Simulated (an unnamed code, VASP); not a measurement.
# In5Cl9 (R-3c) in two plane-wave programs

Aim: how closely do two programs agree when they are given the same cell, functional and k mesh? Of the first pair: The structure shown is the start of the unnamed-code relaxation below; VASP solves that cell, so the two are compared at the walk's first step.

Method: plane waves, with VASP 6.6.1 beside it; LDA, in the unnamed code.

## (1) Set-up

Symmetry: R-3c, No. 167, trigonal system. Conventional cell: a = 12.385 Å, b = 12.385 Å, c = 17.843 Å, α = 90.00°, β = 90.00°, γ = 120.00°. Nearest to In lie 6 Cl at 2.43 to 2.66 Å. In has 4 Cl at 3.36 to 3.39 Å nearest. Nearest to Cl lie 1 In at 2.43 Å. Nearest to Cl lie 2 In at 2.66 Å. Farther neighbours and most contacts between anions are not listed.

## (2) the unnamed code: relaxation, LDA

The unnamed code runs on its default PAW (the set named soft_2) files.

The two programs are compared at the cell with which this relaxation starts, whose forces are those of its first step.

input.yaml reads:

```yaml
crystal:
  lattice:
    - [6.1925314, 3.5752597, 5.947652]
    - [-6.1925314, 3.5752597, 5.947652]
    - [0.0, -7.1505193, 5.947652]
  atoms:
    - { symbol: In, position: [0.14832649, 0.14832649, 0.14832649] }
    - { symbol: In, position: [0.35167351, 0.35167351, 0.35167351] }
    - { symbol: In, position: [0.85167351, 0.85167351, 0.85167351] }
    - { symbol: In, position: [0.64832649, 0.64832649, 0.64832649] }
    - { symbol: In, position: [0.56648934, 0.25, 0.93351066] }
    - { symbol: In, position: [0.25, 0.93351066, 0.56648934] }
    - { symbol: In, position: [0.93351066, 0.56648934, 0.25] }
    - { symbol: In, position: [0.43351066, 0.75, 0.06648934] }
    - { symbol: In, position: [0.75, 0.06648934, 0.43351066] }
    - { symbol: In, position: [0.06648934, 0.43351066, 0.75] }
    - { symbol: Cl, position: [0.41754576, 0.57861008, 0.77099549] }
    - { symbol: Cl, position: [0.57861008, 0.77099549, 0.41754576] }
    - { symbol: Cl, position: [0.77099549, 0.41754576, 0.57861008] }
    - { symbol: Cl, position: [0.72900451, 0.92138992, 0.08245424] }
    - { symbol: Cl, position: [0.92138992, 0.08245424, 0.72900451] }
    - { symbol: Cl, position: [0.08245424, 0.72900451, 0.92138992] }
    - { symbol: Cl, position: [0.58245424, 0.42138992, 0.22900451] }
    - { symbol: Cl, position: [0.42138992, 0.22900451, 0.58245424] }
    - { symbol: Cl, position: [0.22900451, 0.58245424, 0.42138992] }
    - { symbol: Cl, position: [0.27099549, 0.07861008, 0.91754576] }
    - { symbol: Cl, position: [0.25, 0.40684864, 0.09315136] }
    - { symbol: Cl, position: [0.09315136, 0.25, 0.40684864] }
    - { symbol: Cl, position: [0.40684864, 0.09315136, 0.25] }
    - { symbol: Cl, position: [0.75, 0.59315136, 0.90684864] }
    - { symbol: Cl, position: [0.90684864, 0.75, 0.59315136] }
    - { symbol: Cl, position: [0.59315136, 0.90684864, 0.75] }
    - { symbol: Cl, position: [0.91754576, 0.27099549, 0.07861008] }
    - { symbol: Cl, position: [0.07861008, 0.91754576, 0.27099549] }
basis:
  ecutwfc: 420
  xc_grid: 2
hamiltonian:
  xc: lda
kpoints:
  mp_grid: { grid: [3, 3, 3] }
scf:
  occupations: { method: fermi_dirac, width: 0.01 }
  max_iter: 150
output:
  forces: true
  stress: true
relax:
  f_tol: 0.01
  max_steps: 60
  cell: {}
checkpoint:
  write: "../lda.run"
  compress: false
  write_wavefunctions: false
  write_every: 100000
```

Run with:

```
$ dft run input.yaml --threads 4 --pin off --max-ram 5652MiB --backend cpu --events-out ev --progress --plain --runs-dir out
```

Numbers of over 12 decimals in the logs are rounded to 6 here.

Log:

```text
Engine: dft, x86_64-unknown-linux-gnu
Pseudopotentials: kind: paw
Pseudopotential: In, paw, valence charge 13, recommended cutoff 420 eV (normal), In.paw
Pseudopotential: Cl, paw, valence charge 7, recommended cutoff 420 eV (normal), Cl.paw
Functional definition: SPW92
  exchange = slater_x
  correlation = pw_c
Crystal: 28 atoms, lattice volume = 790.083 Å³
Basis set: ecut = 420 eV, 15457 PW (Γ), exchange–correlation on 128×128×128 points (8 copies of the dense FFT grid, shifted against one another)
Bands: 156, of which v1, the nominal top of the filled ones, is band 128 counted from 1 (127 counted from 0)
Symmetry: 12 space group operations
Space group: R-3c (ITA 167), of the structure as read, at distance tolerance 9.2e-5 Å
k-points: 6 of 27
Non-local potential: In, projectors of the file, l = 0: 2, l = 1: 2, l = 2: 2, l = 3: 2
Non-local potential: Cl, projectors of the file, l = 0: 2, l = 1: 2, l = 2: 2
PAW form: soft (Blöchl's): semilocal exchange-correlation on the pseudo side does not see the compensation charge
PAW frozen core: In, regenerated for the run's functional, and the local potential with it (the file was generated under x = pbe(κ = 0.804, μ = 0.219515), c = pbe(β = 0.066725))
PAW frozen core: Cl, regenerated for the run's functional, and the local potential with it (the file was generated under x = pbe(κ = 0.804, μ = 0.219515), c = pbe(β = 0.066725))
PAW one-centre angular grid: In, 590 points (default); XC on 64 Gauss nodes
PAW one-centre angular grid: Cl, 110 points (default); XC on 64 Gauss nodes
Initial density: superposition of atomic densities (neutral atoms: chi_scale 0, normalization atom), corrected by the library's trained network
Initial wavefunctions: pseudopotential atomic-orbital guess
Functional: x = slater, c = lda
SCF iter   1: F=—  HF=-73390.181528 eV  |F-HF|=—  |Δ(HF+E_count)|=         —  Δρ=6.86e-3  dr2=3.96e-1  ethr=1.77e-3  ⟨swp⟩=6.2  Hψ=3432  notcnv=0  defer=48
preconditioner: auto → Resta (q_TF=auto, 2.261 Å⁻¹)  ε∞=3.8  [insulator: Δε(μ)=2.711 eV  Ē_g=12.714 eV  σ=0.010 eV  W_gap=1.00  n_scr=154 (ndim 8)  ℏωp=21.1 eV  f_vac=0.029  D(μ)=0.00/eV (n_scr^D=0)  ε∞_Penn≈3.8]
SCF iter   2: F=—  HF=-73390.064035 eV  |F-HF|=—  |Δ(HF+E_count)|=   1.17e-1  Δρ=3.04e-3  dr2=6.76e-2  ethr=1.55e-4  ⟨swp⟩=3.0  Hψ=1836  notcnv=0  defer=142
SCF iter   3: F=—  HF=-73390.041949 eV  |F-HF|=—  |Δ(HF+E_count)|=   2.21e-2  Δρ=7.06e-4  dr2=3.97e-3  ethr=2.64e-5  ⟨swp⟩=3.0  Hψ=1588  notcnv=0  defer=142
SCF iter   4: F=—  HF=-73390.041107 eV  |F-HF|=—  |Δ(HF+E_count)|=   8.42e-4  Δρ=1.35e-4  dr2=1.83e-4  ethr=1.55e-6  ⟨swp⟩=2.0  Hψ=1133  notcnv=0  defer=142
SCF iter   5: F=—  HF=-73390.041088 eV  |F-HF|=—  |Δ(HF+E_count)|=   1.86e-5  Δρ=4.52e-5  dr2=1.92e-5  ethr=7.14e-8  ⟨swp⟩=2.0  Hψ=1558  notcnv=0  defer=142
SCF iter   6: F=—  HF=-73390.041836 eV  |F-HF|=—  |Δ(HF+E_count)|=   7.48e-4  Δρ=1.03e-5  dr2=1.15e-6  ethr=7.50e-9  ⟨swp⟩=2.0  Hψ=1178  notcnv=0  defer=142
SCF iter   7: F=-73390.041836 eV  HF=-73390.041836 eV  |F-HF|=5.53e-10  |Δ(HF+E_count)|=   6.41e-8  Δρ=2.92e-6  dr2=8.57e-8  ethr=3.91e-11  ⟨swp⟩=4.0  Hψ=3264  notcnv=0
SCF 1 converged in 7 iterations: F = -73390.041836 eV  dr2 = 8.57e-8
  greatest PAW one-centre occupation: 0.987 electrons in one spin orbital (limit 2), on the In atom at site 3 (counted from 0), in its partial waves of l = 2
relax step   1: F+E_penalty+E_count = -73390.04183602 eV  Δ(F+E_penalty+E_count) = +0.000e0 eV  max|allowed force component| = 1.470e-1 eV/Å  Δτ_max = 0.0000 Å  P = -2.594 GPa  Ω = 790.083 Å³  (7 SCF iters, dr2 threshold 1.00e-7 eV, accepted)
[...]
relax step   9: F+E_penalty+E_count = -73390.83853380 eV  Δ(F+E_penalty+E_count) = -1.733e-4 eV  max|allowed force component| = 1.103e-3 eV/Å  Δτ_max = 0.0032 Å  P = -0.001 GPa  Ω = 693.746 Å³  energy of the carried Pulay correction = +9.176e-3 eV  (5 SCF iters, dr2 threshold 5.83e-8 eV, accepted)
[...]
relax step  10: F+E_penalty+E_count = -73390.83065530 eV  Δ(F+E_penalty+E_count) = +7.878e-3 eV  max|allowed force component| = 1.267e-3 eV/Å  Δτ_max = 0.0000 Å  P = -0.004 GPa  Ω = 693.746 Å³  stress off target by 4.86e-3 GPa  SCF on the basis re-selected at this cell (its energy is not comparable with the rows above)  (5 SCF iters)
basis re-selected at this cell: Δ(F+E_penalty+E_count) = +7.878e-3 eV, ΔP = -0.003 GPa vs the last step (what re-selecting the basis moved, of the pressure what is left beyond the Pulay correction that the steps carried, after the strain that the cell walked since its last selection, with what the two solves' SCF thresholds leave and, on support functions, any second-order correction that the steps lacked; it is no measure of the basis error at this ecutwfc). The dense FFT grid was sized anew with the basis: this SCF ran on 60×60×60 points, the steps before it on 64×64×64, so part of this shift can come from that change (see relax.cell in the input reference). [rest of the remark cut]
SCF converged after 5 iterations
Free energy (F): -73390.830655 eV
Harris-Foulkes:  -73390.830655 eV  (|F-HF|=7.28e-11)
Internal energy: -73390.830655 eV  (E = F + TS)
E sigma→0 (E₀):  -73390.830655 eV
Fermi energy:    5.640486 eV
--- Per-component energies (eV) ---
  E_band       = -938.420401
  E_kinetic    = 5312.448346
  E_local      = -17282.980474  (includes V_loc(G=0)·N_el)
  E_nonlocal   = 4252.727923
  E_hartree    = 6467.262655
  E_xc         = -4037.455640
  E_vxc        = -3189.630041  (∫ρ·V_xc dr)
  E_paw        = -51388.121221  (= ΣΔE_a)
  E_vpaw       = -2965.513910  (= ΣTr[D̂ρ^β])
  E_aug_tail   = 0.002045  (compensation charges beyond the density's cutoff)
  E_ewald      = -16720.988504
  E_core_change = 6.274215  (= ΣΔE_core)
  E_smearing   = -0.000000  (= −TS)
  E_closure    = 0.000000  (closes the sum)
  Σ components = -73390.830655   (vs F -73390.830655, Δ=0.00e0)
--- Forces (eV/Å), atoms counted from 1 ---
  atom   1  In     0.00000000    -0.00000000    -0.00126684
  atom   2  In     0.00000000     0.00000000     0.00126684
  atom   3  In    -0.00000000     0.00000000     0.00126684
  atom   4  In    -0.00000000    -0.00000000    -0.00126684
  atom   5  In     0.00015759     0.00027296    -0.00000000
  atom   6  In     0.00015759    -0.00027296     0.00000000
  atom   7  In    -0.00031519    -0.00000000     0.00000000
  atom   8  In    -0.00015759    -0.00027296     0.00000000
  atom   9  In    -0.00015759     0.00027296    -0.00000000
  atom  10  In     0.00031519     0.00000000    -0.00000000
  atom  11  Cl     0.00050378    -0.00054917    -0.00068404
  atom  12  Cl    -0.00072749    -0.00016170    -0.00068404
  atom  13  Cl     0.00022371     0.00071087    -0.00068404
  atom  14  Cl    -0.00072749     0.00016170     0.00068404
  atom  15  Cl     0.00050378     0.00054917     0.00068404
  atom  16  Cl     0.00022371    -0.00071087     0.00068404
  atom  17  Cl    -0.00050378     0.00054917     0.00068404
  atom  18  Cl     0.00072749     0.00016170     0.00068404
  atom  19  Cl    -0.00022371    -0.00071087     0.00068404
  atom  20  Cl     0.00072749    -0.00016170    -0.00068404
  atom  21  Cl    -0.00016496     0.00028572    -0.00000000
  atom  22  Cl    -0.00016496    -0.00028572     0.00000000
  atom  23  Cl     0.00032992    -0.00000000    -0.00000000
  atom  24  Cl     0.00016496    -0.00028572     0.00000000
  atom  25  Cl     0.00016496     0.00028572    -0.00000000
  atom  26  Cl    -0.00032992     0.00000000     0.00000000
  atom  27  Cl    -0.00022371     0.00071087    -0.00068404
  atom  28  Cl    -0.00050378    -0.00054917    -0.00068404
  max |Σ_I F_I| component: 4.99e-18 eV/Å
--- Stress (GPa, compression-positive) ---
       -0.004136       0.000000       0.000000
        0.000000      -0.004136      -0.000000
        0.000000      -0.000000      -0.004859
  P = ⅓ Tr σ = -0.0044 GPa (-0.044 kbar)
--- Relaxed structure (9 steps of the walk, 9 accepted, 1 SCFs on fresh bases) ---
  F+E_penalty+E_count = -73390.83065530 eV   max|allowed force component| = 1.267e-3 eV/Å   (the final SCF, on the basis selected at the relaxed cell)
  cell:  # Å, volume = 693.7464 Å³
    - [5.986325, 3.456206, 5.588427]
    - [-5.986325, 3.456206, 5.588427]
    - [0, -6.912413, 5.588427]
  atoms:
    - { symbol: In, position: [0.144168, 0.144168, 0.144168] }
    - { symbol: In, position: [0.355832, 0.355832, 0.355832] }
    - { symbol: In, position: [0.855832, 0.855832, 0.855832] }
    - { symbol: In, position: [0.644168, 0.644168, 0.644168] }
    - { symbol: In, position: [0.566481, 0.250000, 0.933519] }
    - { symbol: In, position: [0.250000, 0.933519, 0.566481] }
    - { symbol: In, position: [0.933519, 0.566481, 0.25] }
    - { symbol: In, position: [0.433519, 0.75, 0.066481] }
    - { symbol: In, position: [0.750000, 0.066481, 0.433519] }
    - { symbol: In, position: [0.066481, 0.433519, 0.75] }
    - { symbol: Cl, position: [0.407860, 0.571018, 0.772052] }
    - { symbol: Cl, position: [0.571018, 0.772052, 0.407860] }
    - { symbol: Cl, position: [0.772052, 0.407860, 0.571018] }
    - { symbol: Cl, position: [0.727948, 0.928982, 0.092140] }
    - { symbol: Cl, position: [0.928982, 0.092140, 0.727948] }
    - { symbol: Cl, position: [0.092140, 0.727948, 0.928982] }
    - { symbol: Cl, position: [0.592140, 0.428982, 0.227948] }
    - { symbol: Cl, position: [0.428982, 0.227948, 0.592140] }
    - { symbol: Cl, position: [0.227948, 0.592140, 0.428982] }
    - { symbol: Cl, position: [0.272052, 0.071018, 0.907860] }
    - { symbol: Cl, position: [0.250000, 0.410464, 0.089536] }
    - { symbol: Cl, position: [0.089536, 0.250000, 0.410464] }
    - { symbol: Cl, position: [0.410464, 0.089536, 0.250000] }
    - { symbol: Cl, position: [0.75, 0.589536, 0.910464] }
    - { symbol: Cl, position: [0.910464, 0.750000, 0.589536] }
    - { symbol: Cl, position: [0.589536, 0.910464, 0.750000] }
    - { symbol: Cl, position: [0.907860, 0.272052, 0.071018] }
    - { symbol: Cl, position: [0.071018, 0.907860, 0.272052] }
```

It took 39 s on 4 threads of AMD EPYC 9R45 (Zen 5), shared host; peak memory 2.7 GiB.

(Part 1 of 3 ends here.)

[Lines on the potential files, build, host, timing and source positions are cut from VASP's logs without a mark.]

[Logs are printed without paths, hosts, clocks, repeated set-up lines and the standing remarks that a program may print on its own settings, such as how far it seeks lower states.]

[Hosts, paths, dates, database ids (printed as entryN), source tags and the programs' standing remarks are cut or masked in the printed files.]

[VASP runs that did not converge can be left out without a line of their own.]
